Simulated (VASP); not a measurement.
# Mg3Zn (P1) in VASP: further runs, part 2 of 2

VASP 6.6.1. The steps go on from the part before.

### Step 5. Single point, PBEsol

The input, INCAR:

```
ALGO = Normal
EDIFF = 1E-7
ENCUT = 520
GGA = PS
ISIF = 2
ISMEAR = -1
LASPH = True
LCHARG = False
LREAL = False
LWAVE = False
NBANDS = 17
NELM = 60
PREC = Accurate
SIGMA = 0.1
```

The input, KPOINTS:

```
k-points
0
Gamma
  4 4 4
```

The input, POSCAR:

```
Mg3Zn
1.0
    4.1870000000     -0.0450900000      0.1261500000
   -0.0450900000      4.3328500000      0.1084100000
    0.1261500000      0.1084100000      4.3011000000
Mg Zn
3 1
Direct
    0.4994500000      0.4998300000      0.9967000000
    0.5041233017      1.0021194065      0.4878520037
    0.0024800000      0.4974600000      0.4995000000
    0.9960700000      0.9999500000      0.9980300000
```

Run with:

```console
> cat potpaw_PBE.64/Mg/POTCAR potpaw_PBE.64/Zn/POTCAR > POTCAR
> mpirun -np 1 vasp_std > vasp.out
```

It took 23 s on 1 thread of Intel Xeon 6975P-C, shared host; peak memory 0.2 GiB.

Results (log left out):

* Free energy: -6.8308 eV
* Pressure: 0.8 GPa
* Largest force: 0.183 eV/Å
* Band gap on the k mesh: zero (band 9 reaches 4.57 eV, above the bottom of band 10 at 1.40 eV)

Forces on the atoms (eV/Å):
```
Mg   0.006  0.043 -0.062
Mg  -0.069 -0.092  0.143
Mg  -0.016  0.056 -0.021
Zn   0.078 -0.008 -0.060
```

Stress tensor (GPa, compression positive):
```
 0.90  1.02 -2.50
 1.02  0.73 -1.95
-2.50 -1.95  0.88
```

Levels at points of the mesh, in eV from the Fermi level:
| k point | band 5 | band 6 | band 7 | band 8 | band 9 | band 10 | band 11 | band 12 | band 13 | band 14 |
| --- | --- | --- | --- | --- | --- | --- | --- | --- | --- | --- |
| (0.00, 0.00, 0.00) | -7.21 | -7.20 | -0.60 | -0.49 | -0.34 | -0.10 | 1.51 | 1.90 | 6.34 | 6.76 |
| (0.50, 0.00, 0.00) | -7.20 | -6.09 | -5.55 | 1.02 | 1.22 | 1.70 | 1.77 | 1.86 | 2.78 | 3.14 |
| (0.00, 0.50, 0.00) | -7.21 | -6.22 | -5.70 | 1.01 | 1.51 | 1.64 | 1.89 | 2.18 | 2.92 | 3.30 |
| (0.50, 0.50, 0.00) | -7.15 | -4.63 | -3.72 | -3.54 | -3.34 | 2.59 | 3.13 | 3.50 | 3.94 | 4.73 |
| (0.00, 0.00, 0.50) | -7.20 | -6.19 | -5.66 | 0.96 | 1.39 | 1.57 | 1.90 | 2.04 | 2.81 | 3.51 |
| (0.50, 0.00, 0.50) | -7.16 | -4.64 | -3.82 | -3.37 | -3.26 | 2.55 | 3.18 | 3.61 | 3.86 | 4.50 |
| (0.00, 0.50, 0.50) | -7.16 | -4.76 | -3.92 | -3.54 | -3.42 | 2.88 | 3.47 | 3.99 | 4.15 | 5.05 |
| (0.50, 0.50, 0.50) | -7.15 | -3.26 | -2.31 | -2.16 | -2.10 | -1.66 | -1.15 | -0.91 | -0.28 | 11.65 |

Caveat: the k points lie up to 0.38 Å⁻¹ apart; the PAW data sets were made with another functional, which shifts forces and pressure a little.

### Step 6. Single point, PBEsol

The input, INCAR:

```
SYSTEM = Mg3Zn
  PREC = Accurate
  ENCUT = 520
  EDIFF = 1E-7
  ISMEAR = -1
  SIGMA = 0.1
  LREAL = .FALSE.
  LASPH = .TRUE.
  NELM = 80
  ALGO = Normal
  ISIF = 2
  LWAVE = .FALSE.
  LCHARG = .FALSE.
  GGA = PS
  NBANDS = 17
```

The input, KPOINTS:

```
Automatic mesh
0
G
  4 4 4
  0 0 0
```

POSCAR, as its differences from that of step 5:

```diff
@@ -9,3 +9,3 @@
     0.4994500000      0.4998300000      0.9967000000
-    0.5041233017      1.0021194065      0.4878520037
+    0.5040166983      0.9928805935      0.4880879963
     0.0024800000      0.4974600000      0.4995000000
```

Potentials or basis: VASP PAW PBE potentials, release 64 (Mg, Zn).

Run with:

```console
> cat potpaw_PBE.64/Mg/POTCAR potpaw_PBE.64/Zn/POTCAR > POTCAR
> mpirun -np 1 vasp_std > vasp.out
```

OUTCAR:

```text
SYSTEM = Mg3Zn
   PREC = Accurate
   ENCUT = 520
   EDIFF = 1E-7
   ISMEAR = -1
   LREAL = .FALSE.
   LASPH = .TRUE.
   NELM = 80
   ISIF = 2
   GGA = PS

 ion  position               nearest neighbor table
   1  0.499  0.500  0.997-   3 2.91   3 2.91   2 2.97   4 2.97   2 2.98   4 2.99   4 3.03   4 3.05
                             3 3.07   2 3.08   3 3.11   2 3.18
   2  0.504  0.993  0.488-   4 2.86   4 2.97   3 2.97   1 2.97   1 2.98   3 3.00   3 3.03   3 3.06
                             1 3.08   4 3.08   4 3.10   1 3.18
   3  0.002  0.497  0.499-   1 2.91   1 2.91   4 2.96   2 2.97   4 2.99   2 3.00   2 3.03   2 3.06
                             1 3.07   1 3.11   4 3.13   4 3.13
   4  0.996  1.000  0.998-   2 2.86   3 2.96   2 2.97   1 2.97   3 2.99   1 2.99   1 3.03   1 3.05
                             2 3.08   2 3.10   3 3.13   3 3.13

  LATTYP: Found a triclinic cell.
 ALAT       =     4.1891426248
 B/A-ratio  =     1.4535456117
 C/A-ratio  =     1.0274930701
 COS(alpha) =     0.0051724552
 COS(beta)  =     0.0591127826
 COS(gamma) =     0.7024970540

  Lattice vectors:

[... 182 lines left out ...]

 val. band max:        3.0498181707   @ k =   0.2500  -0.0000  -0.0000
 cond. band min:       3.1585860501   @ k =   0.2500   0.2500   0.5000
 fundamental gap:      0.1087678794
 Fermi energy:         3.0607155004

 k-point     1 :       0.0000    0.0000    0.0000
  band No.  band energies     occupation
      1      -4.9776      2.00000
      2      -4.2192      2.00000
      3      -4.2133      2.00000
      4      -4.1515      2.00000
      5      -4.1489      2.00000
      6      -4.1403      2.00000
[... 457 lines left out ...]
      4      -4.1582      2.00000
      5      -4.1490      2.00000
      6      -3.4442      2.00000
[... 9 lines left out ...]
     16       9.2178      0.00000
     17      10.9203      0.00000

 [... further k-points ...]

------------------------ aborting loop because EDIFF is reached ----------------------------------------

  FORCE on cell =-STRESS in cart. coord.  units (eV):
  Direction    XX          YY          ZZ          XY          YZ          ZX
  --------------------------------------------------------------------------------------
  -------------------------------------------------------------------------------------
  Total        0.4375468      0.3539552      0.4305754      0.4949208     -0.9406326     -1.2177262
  in kB        8.9989683      7.2797505      8.8555883     10.1789720    -19.3458696    -25.0448161
  external PRESSURE =       8.3781024 kB  Pullay stress =       0.0000000 kB

 VOLUME and BASIS-vectors are now :
 -----------------------------------------------------------------------------
  energy-cutoff  :      520.00
  volume of cell :       77.90
      direct lattice vectors                 reciprocal lattice vectors
     4.187000000 -0.045090000  0.126150000     0.239076478  0.002665086 -0.007079217
    -0.045090000  4.332850000  0.108410000     0.002665086  0.230970324 -0.005899815
     0.126150000  0.108410000  4.301100000    -0.007079217 -0.005899815  0.232855000

 POSITION                                       TOTAL-FORCE (eV/Angst)
 -----------------------------------------------------------------------------------
      2.19439      2.25122      4.40410         0.007152     -0.046014     -0.038710
      2.12712      4.33219      2.27054        -0.058712      0.107319      0.119857
      0.05097      2.20946      2.20264        -0.026664     -0.045095     -0.021699
      4.25136      4.39592      4.52669         0.078225     -0.016210     -0.059448
 -----------------------------------------------------------------------------------
    total drift:                               -0.000737     -0.000177      0.001197

  FREE ENERGIE OF THE ION-ELECTRON SYSTEM (eV)
  ---------------------------------------------------
  free  energy   TOTEN  =        -6.8304437659 eV

  energy  without entropy=       -6.7854218247  energy(sigma->0) =       -6.80793280
```

stdout:

```text
POSCAR found type information on POSCAR MgZn
 POSCAR found :  2 types and       4 ions
 scaLAPACK will be used
 -----------------------------------------------------------------------------
|                                                                             |
|                                                                             |
|     You enforced a specific xc type in the INCAR file but a different       |
|     I HOPE YOU KNOW WHAT YOU ARE DOING!                                     |
|                                                                             |
 -----------------------------------------------------------------------------

 LDA part: xc-table for (Slater+PW92), standard interpolation
 POSCAR, INCAR and KPOINTS ok, starting setup
 FFT: planning ... GRIDC
 FFT: planning ... GRID_SOFT
 FFT: planning ... GRID
 WAVECAR not read
 entering main loop
```

Wall time 20 s (1 thread of Intel Xeon 6975P-C, shared host); peak memory 0.2 GiB.

Results:

* Free energy: -6.8304 eV
* Pressure: 0.8 GPa
* Largest force: 0.171 eV/Å
* Band gap on the k mesh: zero (band 9 reaches 4.57 eV, above the bottom of band 10 at 1.40 eV)

Forces on the atoms (eV/Å):
```
Mg   0.007 -0.046 -0.039
Mg  -0.059  0.107  0.120
Mg  -0.027 -0.045 -0.022
Zn   0.078 -0.016 -0.059
```

Levels at points of the mesh, in eV from the Fermi level:
| k point | band 5 | band 6 | band 7 | band 8 | band 9 | band 10 | band 11 | band 12 | band 13 | band 14 |
| --- | --- | --- | --- | --- | --- | --- | --- | --- | --- | --- |
| (0.00, 0.00, 0.00) | -7.21 | -7.20 | -0.60 | -0.49 | -0.34 | -0.10 | 1.51 | 1.90 | 6.34 | 6.74 |
| (0.50, 0.00, 0.00) | -7.20 | -6.09 | -5.55 | 1.02 | 1.22 | 1.69 | 1.79 | 1.85 | 2.78 | 3.14 |
| (0.00, 0.50, 0.00) | -7.21 | -6.22 | -5.70 | 1.01 | 1.51 | 1.64 | 1.89 | 2.18 | 2.92 | 3.30 |
| (0.50, 0.50, 0.00) | -7.15 | -4.63 | -3.72 | -3.54 | -3.34 | 2.59 | 3.13 | 3.51 | 3.94 | 4.72 |
| (0.00, 0.00, 0.50) | -7.20 | -6.19 | -5.66 | 0.95 | 1.39 | 1.58 | 1.89 | 2.04 | 2.81 | 3.51 |
| (0.50, 0.00, 0.50) | -7.16 | -4.64 | -3.82 | -3.37 | -3.26 | 2.55 | 3.18 | 3.61 | 3.86 | 4.49 |
| (0.00, 0.50, 0.50) | -7.16 | -4.76 | -3.92 | -3.54 | -3.42 | 2.88 | 3.47 | 3.99 | 4.15 | 5.04 |
| (0.50, 0.50, 0.50) | -7.15 | -3.26 | -2.31 | -2.16 | -2.10 | -1.66 | -1.15 | -0.91 | -0.28 | 11.65 |

Caveat: the k points lie up to 0.38 Å⁻¹ apart; the PAW data sets were made with another functional, which shifts forces and pressure a little.
